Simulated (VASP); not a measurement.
A run of VASP 6.6.1 is set up as follows.

The input INCAR:

```
PREC = Accurate
ENCUT = 520
EDIFF = 1E-7
ISMEAR = 0
SIGMA = 0.1
LREAL = F
LASPH = T
NELM = 80
ALGO = Fast
ISIF = 2
LWAVE = F
LCHARG = F
GGA = PE
NBANDS = 20
```

Contents of KPOINTS:

```
regular mesh
0
Gamma
  10 6 6
```

POSCAR

```
CaMg
1.0
    3.6926410000      0.0000000000      0.0000000000
    0.0000000000      5.8095650000      0.0000000000
    0.0000000000      0.0000000000      5.9892970000
Ca Mg
2 2
Direct
    0.0000000000      0.0000000000      0.0932210000
    0.5000000000      0.5000000000      0.9067790000
    0.4701758173      0.0037971862      0.6175203996
    0.0000000000      0.5000000000      0.4150310000
```

Potentials or basis: VASP PAW PBE potentials, release 64 (Ca_sv, Mg).

Launch:

```console
$ cat potpaw_PBE.64/Ca_sv/POTCAR potpaw_PBE.64/Mg/POTCAR > POTCAR
$ mpirun -np 1 vasp_std > vasp.out
```

**Question.** Predict the largest force.

**Answer.** 0.386 eV/Å.

**Question.** Estimate the pressure.

**Answer.** 0.2 GPa.

**Question.** Estimate the band gap on the k mesh.

**Answer.** None (metal or under the smearing width).

Stress tensor (GPa, compression positive):
```
 0.50  0.00 -0.01
 0.00  0.32  0.06
-0.01  0.06 -0.12
```

Run time: the PBE single point behind this (4 atoms in its input) took 8.2 min on one MPI rank of AMD EPYC 9R45 (Zen 5). The host was shared with other jobs.
